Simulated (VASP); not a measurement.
# HfVF6 (Fm-3m) in VASP: single point with r2SCAN

Aim: the single point of HfVF6 with r2SCAN.

Program: VASP 6.6.1. These are calculated values, not measurements. Logs are shortened: lines on timing, memory, paths and dates and some standing lists are left out, and cuts for length are marked.

## 1. The cell of the first run

The structure is cubic, space group Fm-3m (No. 225). Conventional cell: a = 8.162 Å, b = 8.162 Å, c = 8.162 Å, α = 90.00°, β = 90.00°, γ = 90.00°. F (site symmetry 4mm) has 1 Hf at 2.00 Å and 1 V at 2.08 Å within 2.6 Å. V (site symmetry m-3m) has 6 F at 2.08 Å within 2.8 Å. Within 2.6 Å of Hf (site symmetry m-3m) lie 6 F at 2.00 Å.

## 2. Single point, r2SCAN

File POSCAR:

```
HfVF6
1.0
    0.0000000000      4.0807730000      4.0807730000
    4.0807730000      0.0000000000      4.0807730000
    4.0807730000      4.0807730000      0.0000000000
F V Hf
6 1 1
Direct
    0.2449100000      0.2449100000      0.7550900000
    0.7550900000      0.7550900000      0.2449100000
    0.7550900000      0.2449100000      0.2449100000
    0.2449100000      0.7550900000      0.7550900000
    0.2449100000      0.7550900000      0.2449100000
    0.7550900000      0.2449100000      0.7550900000
    0.5000000000      0.5000000000      0.5000000000
    0.0000000000      0.0000000000      0.0000000000
```

File INCAR.step1:

```
SYSTEM = HfVF6
  PREC = Accurate
  ENCUT = 520
  ISMEAR = 1
  SIGMA = 0.1079
  LREAL = .False.
  LASPH = .True.
  NELM = 100
  NBANDS = 42
  GGA = PE
  ALGO = Normal
  EDIFF = 1E-4
  LWAVE = .True.
  LCHARG = .False.
```

File INCAR.step2:

```
SYSTEM = HfVF6
  PREC = Accurate
  ENCUT = 520
  EDIFF = 1E-6
  ISMEAR = 1
  SIGMA = 0.1079
  LREAL = .False.
  LASPH = .True.
  NELM = 100
  ALGO = Normal
  ISIF = 2
  LWAVE = .False.
  LCHARG = .True.
  METAGGA = R2SCAN
  LMIXTAU = .True.
  LELF = .True.
  LVHAR = .True.
  NBANDS = 42
  ISTART = 1
```

File KPOINTS:

```
regular mesh
0
Gamma
  7 7 7
  0 0 0
```

Potentials or basis: VASP PAW PBE potentials, release 64 (F, V_sv, Hf_pv).

On the command line:

```
$ cat potpaw_PBE.64/F/POTCAR potpaw_PBE.64/V_sv/POTCAR potpaw_PBE.64/Hf_pv/POTCAR > POTCAR
$ cp INCAR.step1 INCAR
$ mpirun -np 1 vasp_std > vasp.out
$ cp INCAR.step2 INCAR
$ mpirun -np 1 vasp_std > vasp.out
```

OUTCAR:

```text
SYSTEM = HfVF6
   PREC = Accurate
   ENCUT = 520
   EDIFF = 1E-6
   ISMEAR = 1
   LREAL = .False.
   LASPH = .True.
   NELM = 100
   ISIF = 2
   METAGGA = R2SCAN
   ISTART = 1

 ion  position               nearest neighbor table
   1  0.245  0.245  0.755-   8 2.00   7 2.08
   2  0.755  0.755  0.245-   8 2.00   7 2.08
   3  0.755  0.245  0.245-   8 2.00   7 2.08
   4  0.245  0.755  0.755-   8 2.00   7 2.08
   5  0.245  0.755  0.245-   8 2.00   7 2.08
   6  0.755  0.245  0.755-   8 2.00   7 2.08
   7  0.500  0.500  0.500-   1 2.08   2 2.08   3 2.08   4 2.08   5 2.08   6 2.08
   8  0.000  0.000  0.000-   1 2.00   2 2.00   3 2.00   4 2.00   5 2.00   6 2.00

  LATTYP: Found a face centered cubic cell.
 ALAT       =     8.1615460000

  Lattice vectors:

 A1 = (   0.0000000000,   4.0807730000,   4.0807730000)
 A2 = (   4.0807730000,   0.0000000000,   4.0807730000)
 A3 = (   4.0807730000,   4.0807730000,   0.0000000000)

Analysis of symmetry for initial positions (statically):
=====================================================================
 Subroutine PRICEL returns:
 Original cell was already a primitive cell.

 Routine SETGRP: Setting up the symmetry group for a
 face centered cubic supercell.

 Subroutine GETGRP returns: Found 48 space group operations
 (whereof 48 operations were pure point group operations)
 out of a pool of 48 trial point group operations.

The static configuration has the point symmetry O_h .

Analysis of symmetry for dynamics (positions and initial velocities):
=====================================================================
 Subroutine PRICEL returns:
 Original cell was already a primitive cell.

 Routine SETGRP: Setting up the symmetry group for a
 face centered cubic supercell.

 Subroutine GETGRP returns: Found 48 space group operations
 (whereof 48 operations were pure point group operations)
 out of a pool of 48 trial point group operations.

The dynamic configuration has the point symmetry O_h .

 Subroutine INISYM returns: Found 48 space group operations
 (whereof 48 operations are pure point group operations),
 and found     1 'primitive' translations

----------------------------------------------------------------------------------------

                                     Primitive cell

  volume of cell :     135.9118

  direct lattice vectors                    reciprocal lattice vectors
     0.000000000  4.080773000  4.080773000    -0.122525806  0.122525806  0.122525806
     4.080773000  0.000000000  4.080773000     0.122525806 -0.122525806  0.122525806
     4.080773000  4.080773000  0.000000000     0.122525806  0.122525806 -0.122525806

  length of vectors
     5.771084522  5.771084522  5.771084522     0.212220921  0.212220921  0.212220921

  position of ions in fractional coordinates (direct lattice)
     0.244910000  0.244910000  0.755090000
     0.755090000  0.755090000  0.244910000
     0.755090000  0.244910000  0.244910000
     0.244910000  0.755090000  0.755090000
     0.244910000  0.755090000  0.244910000
     0.755090000  0.244910000  0.755090000
     0.500000000  0.500000000  0.500000000
     0.000000000  0.000000000  0.000000000

  ion indices of the primitive-cell ions
   primitive index   ion index
                 1           1
                 2           2
                 3           3
                 4           4
                 5           5
                 6           6
                 7           7
                 8           8

----------------------------------------------------------------------------------------

 KPOINTS: regular mesh

Automatic generation of k-mesh.
 Grid dimensions read from file:
 generate k-points for:    7    7    7

 Generating k-lattice:

  Cartesian coordinates                     Fractional coordinates (reciprocal lattice)
    -0.017503687  0.017503687  0.017503687     0.142857143  0.000000000  0.000000000
     0.017503687 -0.017503687  0.017503687     0.000000000  0.142857143  0.000000000
     0.017503687  0.017503687 -0.017503687     0.000000000  0.000000000  0.142857143

  Length of vectors
     0.030317274  0.030317274  0.030317274

  Shift w.r.t. Gamma in fractional coordinates (k-lattice)
     0.000000000  0.000000000  0.000000000

 Subroutine IBZKPT returns following result:
 ===========================================

 Found     20 irreducible k-points:

 Following reciprocal coordinates:
            Coordinates               Weight
  0.000000  0.000000  0.000000      1.000000
  0.142857  0.000000  0.000000      8.000000
  0.285714  0.000000  0.000000      8.000000
  0.428571  0.000000  0.000000      8.000000
  0.142857  0.142857  0.000000      6.000000
  0.285714  0.142857  0.000000     24.000000
[... 12 lines left out ...]
 -0.428571  0.428571  0.142857     24.000000
 -0.285714  0.428571  0.142857     24.000000
   k-points           NKPTS =     20   k-points in BZ     NKDIM =     20   number of bands    NBANDS=     42
   number of dos      NEDOS =    301   number of ions     NIONS =      8
   total plane-waves  NPLWV = 110592
   dimension x,y,z NGX =    48 NGY =   48 NGZ =   48
   dimension x,y,z NGXF=    96 NGYF=   96 NGZF=   96
   ions per type =               6   1   1
   NGX,Y,Z   is equivalent  to a cutoff of  13.83, 13.83, 13.83 a.u.
   NGXF,Y,Z  is equivalent  to a cutoff of  27.65, 27.65, 27.65 a.u.
 SYSTEM =  HfVF6
   PREC   = accura    normal or accurate (medium, high low for compatibility)
   ISTART =      1    job   : 0-new  1-cont  2-samecut
   ICHARG =      0    charge: 1-file 2-atom 10-const
   ISPIN  =      1    spin polarized calculation?
   LNONCOLLINEAR =      F non collinear calculations
   LSORBIT =      F    spin-orbit coupling
   LASPH  =      T    aspherical Exc in radial PAW
   ENCUT  =  520.0 eV  38.22 Ry    6.18 a.u.  10.73 10.73 10.73*2*pi/ulx,y,z
   NELM   =    100;   NELMIN=  2; NELMDL=  0     # of ELM steps
   EDIFF  = 0.1E-05   stopping-criterion for ELM
   LREAL  =      F    real-space projection
   EDIFFG = 0.1E-04   stopping-criterion for IOM
   NSW    =      0    number of steps for IOM
   IBRION =     -1    ionic relax: 0-MD 1-quasi-New 2-CG
   NFREE  =      0    steps in history (QN), initial steepest desc. (CG)
   ISIF   =      2    stress and relaxation
   ISYM   =      2    0-nonsym 1-usesym 2-fastsym
   POTIM  = 0.5000    time-step for ionic-motion
   TEBEG  =    0.0;   TEEND  =   0.0 temperature during run
   PSTRESS=    0.0 pullay stress
   NELECT =      65.0000    total number of electrons
   NUPDOWN=      -1.0000    fix difference up-down
   EMIN   =  10.00;   EMAX   =-10.00  energy-range for DOS
   EFERMI =   0.00;   METHOD = LEGACY
   ISMEAR =     1;   SIGMA  =   0.11  broadening in eV -4-tet -1-fermi 0-gaus
   EFERMI_NEDOS =   21; number of points for ismear=-14 and -15
   IALGO  =     38    algorithm
   IMIX   =      4    mixing-type and parameters
     AMIX     =   0.40;   BMIX     =  1.00
     AMIX_MAG =   1.60;   BMIX_MAG =  1.00
  volume/ion in A,a.u.               =      16.99       114.65
  Fermi-wavevector in a.u.,A,eV,Ry     =   1.280246  2.419315 22.300363  1.639030
  Thomas-Fermi vector in A             =   2.412685
   LORBIT       =      0    0 simple, 1 ext, 2 COOP (PROOUT), +10 PAW based schemes
   METAGGA = R2SCAN    functional components
   LHFCALC =     F    Hartree Fock is set to
   AEXX    =    0.0000 exact exchange contribution
   IVDW    =     0    specifies the selected vdW correction
   LEPSILON=     F    determine dielectric tensor
   LRPA    =     F    only Hartree local field effects (RPA)
 non-spin polarized calculation
 Methfessel and Paxton  Order N= 1 SIGMA  =   0.11
  energy-cutoff  :      520.00
  volume of cell :      135.91
 maximum number of plane-waves:      3695
 NGX is ok and might be reduce to    48
   NGX = 21   NGY = 21   NGZ = 21

 number of electron      65.0000017 magnetization

 Free energy of the ion-electron system (eV)
  ---------------------------------------------------
  ext. energy  EPLUGINS =         0.00000000
  ---------------------------------------------------
  free energy    TOTEN  =      -104.74544738 eV

  energy without entropy =     -104.71911026  energy(sigma->0) =     -104.73666834

 E-fermi :   2.6380     XC(G=0):  -8.5932

 val. band max:        2.5979343582   @ k =  -0.2857   0.4286   0.1429
 cond. band min:       2.6481832999   @ k =  -0.2857   0.2857   0.0000
 fundamental gap:      0.0502489417
 Fermi energy:         2.6380067250

 k-point     1 :       0.0000    0.0000    0.0000
  band No.  band energies     occupation
      1     -64.9785      2.00000
      2     -37.7887      2.00000
      3     -37.7887      2.00000
      4     -37.7884      2.00000
      5     -32.5517      2.00000
      6     -32.5517      2.00000
[... 34 lines left out ...]
     41       8.2689      0.00000
     42       9.5011      0.00000

 k-point     2 :       0.1429    0.0000    0.0000
  band No.  band energies     occupation
      1     -64.9785      2.00000
      2     -37.7887      2.00000
      3     -37.7886      2.00000
      4     -37.7884      2.00000
      5     -32.5526      2.00000
      6     -32.5520      2.00000
[... 34 lines left out ...]
     41       8.2863      0.00000
     42       9.3369      0.00000

 k-point     3 :       0.2857    0.0000    0.0000
  band No.  band energies     occupation
      1     -64.9785      2.00000
      2     -37.7886      2.00000
      3     -37.7885      2.00000
      4     -37.7883      2.00000
      5     -32.5545      2.00000
      6     -32.5527      2.00000
[... 717 lines left out ...]
      4     -37.7885      2.00000
      5     -32.5536      2.00000
      6     -32.5527      2.00000
[... 34 lines left out ...]
     41       7.3830      0.00000
     42       7.8492      0.00000

 k-point    20 :      -0.2857    0.4286    0.1429
  band No.  band energies     occupation
      1     -64.9785      2.00000
      2     -37.7888      2.00000
      3     -37.7885      2.00000
      4     -37.7885      2.00000
      5     -32.5544      2.00000
      6     -32.5526      2.00000
[... 34 lines left out ...]
     41       7.1775      0.00000
     42       7.3278      0.00000

------------------------ aborting loop because EDIFF is reached ----------------------------------------

  FORCE on cell =-STRESS in cart. coord.  units (eV):
  Direction    XX          YY          ZZ          XY          YZ          ZX
  --------------------------------------------------------------------------------------
  -------------------------------------------------------------------------------------
  Total       -2.7504361     -2.7504361     -2.7504361      0.0000000      0.0000000     -0.0000000
  in kB      -32.4231229    -32.4231229    -32.4231229      0.0000000      0.0000000     -0.0000000
  external PRESSURE =     -32.4231229 kB  Pullay stress =       0.0000000 kB

 VOLUME and BASIS-vectors are now :
 -----------------------------------------------------------------------------
  energy-cutoff  :      520.00
  volume of cell :      135.91
      direct lattice vectors                 reciprocal lattice vectors
     0.000000000  4.080773000  4.080773000    -0.122525806  0.122525806  0.122525806
     4.080773000  0.000000000  4.080773000     0.122525806 -0.122525806  0.122525806
     4.080773000  4.080773000  0.000000000     0.122525806  0.122525806 -0.122525806

 POSITION                                       TOTAL-FORCE (eV/Angst)
 -----------------------------------------------------------------------------------
      4.08077      4.08077      1.99884         0.000000      0.000000      0.495922
      4.08077      4.08077      6.16270         0.000000      0.000000     -0.495922
      1.99884      4.08077      4.08077         0.495922      0.000000      0.000000
      6.16270      4.08077      4.08077        -0.495922      0.000000      0.000000
      4.08077      1.99884      4.08077         0.000000      0.495922      0.000000
      4.08077      6.16270      4.08077         0.000000     -0.495922      0.000000
      4.08077      4.08077      4.08077         0.000000      0.000000      0.000000
      0.00000      0.00000      0.00000         0.000000      0.000000      0.000000
 -----------------------------------------------------------------------------------
    total drift:                                0.000000      0.000000      0.000000

  FREE ENERGIE OF THE ION-ELECTRON SYSTEM (eV)
  ---------------------------------------------------
  free  energy   TOTEN  =      -104.7454473757 eV

  energy  without entropy=     -104.7191102580  energy(sigma->0) =     -104.73666834
```

It took 7.1 min on 1 thread of Intel Xeon Platinum 8259CL at 2.50GHz (Skylake/Cascade Lake), shared host; peak memory 0.42 GiB.

Results:

* Free energy: -104.7454 eV
* Pressure: -3.2 GPa
* Largest force: 0.496 eV/Å
* Band gap on the k mesh: zero (an odd number of electrons rules out a gap without spin polarisation)

Forces on the atoms (eV/Å):
```
F    0.000  0.000  0.496
F    0.000  0.000 -0.496
F    0.496  0.000  0.000
F   -0.496  0.000  0.000
F    0.000  0.496  0.000
F    0.000 -0.496  0.000
V    0.000  0.000  0.000
Hf   0.000  0.000  0.000
```

Caveat: the cell stands under tension; the PAW data sets were made with another functional, which shifts forces and pressure a little; spin-orbit coupling is left out, which moves the levels of the heavy elements; an odd number of electrons without spin polarisation forces a metal; a magnetic or distorted state may lie lower; the run has no spin polarisation; semilocal functionals often make such compounds metallic where correlation or magnetic order opens a gap, which also shifts bond lengths. With open d or f shells a metallic result of r2SCAN can be an artefact of self-interaction; +U or a hybrid may open a gap.
